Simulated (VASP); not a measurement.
# Na2SO4 (Thenardite): NMR shieldings, part 3 of 3

Wanted: the shieldings and field gradients at the nuclei of Na2SO4 (Thenardite). The cell has space group Fddd. The start is a cell from a database of measured crystal structures.

VASP 6.6.1, plane waves and PAW; the level of theory is named at each step.

So far. Step 2 (Ground state): The cell has a gap of 4.94 eV on this mesh and a pressure of -2.0 GPa, which holds the misfit of the given cell and coordinates with this functional, and any error of cutoff, mesh and data sets. Forces of up to 0.39 eV/Å remain in these settings, with PBE data sets under LDA.

### 3. Shielding tensors (continued)

Level of this step: chemical shifts by linear response (GIPAW), LDA; plane waves and PAW (S, Na_pv, O) (VASP).

From OUTCAR (step 3):

```text
 Found     18 irreducible k-points:

   NELECT =      88.0000    total number of electrons

  Total       -3.3431761     -3.2873689     -3.6407605      0.0000000      0.0000000      0.0000000
  in kB      -30.1963649    -29.6923011    -32.8842181      0.0000000      0.0000000      0.0000000
  external PRESSURE =     -30.9242947 kB  Pullay stress =       0.0000000 kB

 POSITION                                       TOTAL-FORCE (eV/Angst)
 -----------------------------------------------------------------------------------
      2.93400      4.91450      6.15100        -0.000000     -0.000000      0.000000
      4.40100      7.37175      9.22650        -0.000000     -0.000000      0.000000
      2.93400      1.80264      6.15100        -0.000000      0.053813      0.000000
      2.93400      8.02636      6.15100        -0.000000     -0.053813      0.000000
      1.46700      0.65461      3.07550         0.000000     -0.053813      0.000000
      1.46700      4.25989      3.07550         0.000000      0.053813      0.000000
      2.07903      4.04168      5.31692        -0.050032     -0.056533     -0.071561
      2.07903      5.78732      6.98508        -0.050032      0.056533      0.071561
      3.78897      4.04168      6.98508         0.050032     -0.056533      0.071561
      3.78897      5.78732      5.31692         0.050032      0.056533     -0.071561
      5.25597      8.24457     10.06058         0.050032      0.056533      0.071561
      5.25597      6.49893      8.39242         0.050032     -0.056533     -0.071561
      3.54603      8.24457      8.39242        -0.050032      0.056533     -0.071561
      3.54603      6.49893     10.06058        -0.050032     -0.056533      0.071561
 -----------------------------------------------------------------------------------
    total drift:                                0.000000      0.000000      0.000000

 Electric field gradients after diagonalization (V/A^2)
 (convention: |V_zz| > |V_xx| > |V_yy|)
----------------------------------------------------------------------
 ion       V_xx      V_yy      V_zz     asymmetry (V_yy - V_xx)/ V_zz
----------------------------------------------------------------------
   1      -2.688    -1.176     3.864       0.392
   2      -2.688    -1.176     3.864       0.392
   3       9.508     2.085   -11.593       0.640
   4       9.508     2.084   -11.592       0.640
   5       9.508     2.085   -11.593       0.640
   6       9.508     2.084   -11.592       0.640
   7     -70.009   -56.183   126.193       0.110
   8     -70.010   -56.185   126.195       0.110
   9     -70.008   -56.182   126.191       0.110
  10     -70.005   -56.184   126.190       0.110
  11     -70.009   -56.183   126.193       0.110
  12     -70.010   -56.185   126.195       0.110
  13     -70.008   -56.182   126.191       0.110
  14     -70.005   -56.184   126.190       0.110
----------------------------------------------------------------------

  ORBITAL MAGNETIC SUSCEPTIBILITY, excluding core contribution
 -------------------------------------------------------------
  Approximate magnetic susceptibility, pGv (10^-6 cm^3/mole)
     1        -83.390077          0.000000          0.000000
     2          0.000000        -82.920670          0.000000
     3          0.000000          0.000000        -83.313942
 -------------------------------------------------------------
  Approximate magnetic susceptibility, vGv (10^-6 cm^3/mole)
     1        -78.390750          0.000000          0.000000
     2          0.000000        -77.775575          0.000000
     3          0.000000          0.000000        -78.303332

  CSA tensor (J. Mason, Solid State Nucl. Magn. Reson. 2, 285 (1993))
  for chemical shielding  (including the isotropic core contribution)

  BDIR labels direction of applied magnetic field (i.e. B0)
  For BDIR==1, B0 along x-axis, etc.
  Induced field listed along cartesian directions for each BDIR
 ------------------------------------------------------------------------------------------
                 EXCLUDING G=0 CONTRIBUTION              INCLUDING G=0 CONTRIBUTION
 ------------------------------------------------------------------------------------------
  ion  BDIR            X           Y           Z                X           Y           Z
          (   iso_shield        span        skew ) (   iso_shield        span        skew )
 ------------------------------------------------------------------------------------------
    1     1     115.8295      0.0000      0.0000         123.0662      0.0000      0.0000
          2       0.0000    110.8749      0.0000           0.0000    118.0748      0.0000
          3       0.0000      0.0000    113.3419           0.0000      0.0000    120.5726
          (     113.3488      4.9546      0.0042 ) (     120.5712      4.9914     -0.0008 )

    2     1     115.8295      0.0000      0.0000         123.0662      0.0000      0.0000
          2       0.0000    110.8749      0.0000           0.0000    118.0748      0.0000
          3       0.0000      0.0000    113.3419           0.0000      0.0000    120.5726
          (     113.3488      4.9546      0.0042 ) (     120.5712      4.9914     -0.0008 )

    3     1     544.5175      0.0000     -6.1074         551.7542      0.0000     -6.1074
          2      -0.0000    531.7149     -0.0000          -0.0000    538.9148     -0.0000
          3      -5.8484      0.0000    551.2044          -5.8484      0.0000    558.4352
          (     542.4789     22.9954      0.1914 ) (     549.7014     23.0278      0.1895 )

    4     1     544.5175      0.0000      6.1074         551.7542      0.0000      6.1074
          2      -0.0000    531.7149      0.0000          -0.0000    538.9148      0.0000
          3       5.8484      0.0000    551.2044           5.8484      0.0000    558.4352
          (     542.4789     22.9954      0.1914 ) (     549.7014     23.0278      0.1895 )

    5     1     544.5175      0.0000     -6.1074         551.7542      0.0000     -6.1074
          2      -0.0000    531.7149     -0.0000          -0.0000    538.9148     -0.0000
          3      -5.8484      0.0000    551.2044          -5.8484      0.0000    558.4352
          (     542.4789     22.9954      0.1914 ) (     549.7014     23.0278      0.1895 )

    6     1     544.5175      0.0000      6.1074         551.7542      0.0000      6.1074
          2      -0.0000    531.7149      0.0000          -0.0000    538.9148      0.0000
          3       5.8484      0.0000    551.2044           5.8484      0.0000    558.4352
          (     542.4789     22.9954      0.1914 ) (     549.7014     23.0278      0.1895 )

    7     1      87.0091     37.1571     41.6653          94.2458     37.1571     41.6653
          2      34.9817     83.5543     41.9904          34.9817     90.7542     41.9904
          3      41.8580     43.5622     83.4536          41.8580     43.5622     90.6844
          (      84.6724    125.6873      0.8403 ) (      91.8948    125.6875      0.8403 )

    8     1      87.0091    -37.1571    -41.6653          94.2458    -37.1571    -41.6653
          2     -34.9817     83.5543     41.9904         -34.9817     90.7542     41.9904
          3     -41.8580     43.5622     83.4536         -41.8580     43.5622     90.6844
          (      84.6724    125.6873      0.8403 ) (      91.8948    125.6875      0.8403 )

    9     1      87.0091    -37.1571     41.6653          94.2458    -37.1571     41.6653
          2     -34.9817     83.5543    -41.9904         -34.9817     90.7542    -41.9904
          3      41.8580    -43.5622     83.4536          41.8580    -43.5622     90.6844
          (      84.6724    125.6873      0.8403 ) (      91.8948    125.6875      0.8403 )

   10     1      87.0091     37.1571    -41.6653          94.2458     37.1571    -41.6653
          2      34.9817     83.5543    -41.9904          34.9817     90.7542    -41.9904
          3     -41.8580    -43.5622     83.4536         -41.8580    -43.5622     90.6844
          (      84.6724    125.6873      0.8403 ) (      91.8948    125.6875      0.8403 )

   11     1      87.0091     37.1571     41.6653          94.2458     37.1571     41.6653
          2      34.9817     83.5543     41.9904          34.9817     90.7542     41.9904
          3      41.8580     43.5622     83.4536          41.8580     43.5622     90.6844
          (      84.6724    125.6873      0.8403 ) (      91.8948    125.6875      0.8403 )

   12     1      87.0091    -37.1571    -41.6653          94.2458    -37.1571    -41.6653
          2     -34.9817     83.5543     41.9904         -34.9817     90.7542     41.9904
          3     -41.8580     43.5622     83.4536         -41.8580     43.5622     90.6844
          (      84.6724    125.6873      0.8403 ) (      91.8948    125.6875      0.8403 )

   13     1      87.0091    -37.1571     41.6653          94.2458    -37.1571     41.6653
          2     -34.9817     83.5543    -41.9904         -34.9817     90.7542    -41.9904
          3      41.8580    -43.5622     83.4536          41.8580    -43.5622     90.6844
          (      84.6724    125.6873      0.8403 ) (      91.8948    125.6875      0.8403 )

   14     1      87.0091     37.1571    -41.6653          94.2458     37.1571    -41.6653
          2      34.9817     83.5543    -41.9904          34.9817     90.7542    -41.9904
          3     -41.8580    -43.5622     83.4536         -41.8580    -43.5622     90.6844
          (      84.6724    125.6873      0.8403 ) (      91.8948    125.6875      0.8403 )
 ------------------------------------------------------------------------------------------

[... 9 parts as in an earlier step ...]

[... 1 further part left out ...]
```

The atoms bear forces, and field gradients depend strongly on their positions.

This step gave:

```
free energy (TOTEN)            : -87.2511 eV
Fermi energy                   : 0.456 eV
pressure                       : -3.092 GPa
gap on the k-mesh              : 4.930 eV
least direct gap on the k-mesh : 4.94 eV
```

Valence and core; the G = 0 term is that of a spherical sample. NMR shielding, by row:

```csv
atom,isotropic shielding (ppm),span (ppm),skew,isotropic shielding without the G = 0 term (ppm)
S1,120.6,4.991,-8.00e-4,113.3
S2,120.6,4.991,-8.00e-4,113.3
Na3,549.7,23.03,0.1895,542.5
Na4,549.7,23.03,0.1895,542.5
Na5,549.7,23.03,0.1895,542.5
Na6,549.7,23.03,0.1895,542.5
O7,91.89,125.7,0.8403,84.67
O8,91.89,125.7,0.8403,84.67
O9,91.89,125.7,0.8403,84.67
O10,91.89,125.7,0.8403,84.67
O11,91.89,125.7,0.8403,84.67
O12,91.89,125.7,0.8403,84.67
O13,91.89,125.7,0.8403,84.67
O14,91.89,125.7,0.8403,84.67
```

Ordered as |Vzz| ≥ |Vxx| ≥ |Vyy|, the program's way. Electric field gradients, by row:

```csv
atom,Vxx (V/Å²),Vyy (V/Å²),Vzz (V/Å²),asymmetry
S1,-2.688,-1.176,3.864,0.392
S2,-2.688,-1.176,3.864,0.392
Na3,9.508,2.085,-11.59,0.64
Na4,9.508,2.084,-11.59,0.64
Na5,9.508,2.085,-11.59,0.64
Na6,9.508,2.084,-11.59,0.64
O7,-70.01,-56.18,126.2,0.11
O8,-70.01,-56.19,126.2,0.11
O9,-70.01,-56.18,126.2,0.11
O10,-70,-56.18,126.2,0.11
O11,-70.01,-56.18,126.2,0.11
O12,-70.01,-56.19,126.2,0.11
O13,-70.01,-56.18,126.2,0.11
O14,-70,-56.18,126.2,0.11
```

### 4. Results

| Item | Value |
| --- | --- |
| S, isotropic shielding | 120.6 ppm |
| Na, isotropic shielding | 549.7 ppm |
| O, isotropic shielding | 91.9 ppm |

In words: At LDA the isotropic shieldings are S 120.6 ppm; Na 549.7 ppm; O 91.9 ppm. The widest tensor is that of O7, with a span (largest less smallest principal value) of 126 ppm. The largest field gradient is Vzz = 126 V/Å² at O8. Shifts were not obtained, since a shift is the shielding of a reference compound, computed alike, less these values. The G = 0 term is the part set by the sample's shape, taken here for a sphere. No finer mesh was run, so convergence in it isn't shown. The cell has space group Fddd. The given cell is kept, although it stands at -3.1 GPa at LDA and ENCUT = 520 eV, which holds the mismatch of the given cell with this functional, any error of the entry itself and any basis-set error. The atoms weren't relaxed and carry forces of up to 0.10 eV/Å at LDA in the first shielding run, so the numbers belong to the given coordinates, and a relaxation would change them.

Measured cost of the runs behind these results (VASP, LDA, Na2SO4, 14 atoms, k-mesh 4×4×4, cutoff 520 eV), all on 8 MPI ranks of Intel Xeon 6975P-C (Granite Rapids), shared host:

| run | wall time |
| --- | --- |
| SCF | 26 s |
| NMR shieldings and field gradients | 15 min |

[Lines on the potential files, build, host, timing and source positions are cut from VASP's logs without a mark.]

[Logs are printed without paths, hosts, clocks, repeated set-up lines and the standing remarks that a program may print on its own settings, such as how far it seeks lower states.]

[Hosts, paths, dates, database ids (printed as entryN), source tags and the programs' standing remarks are cut or masked in the printed files.]
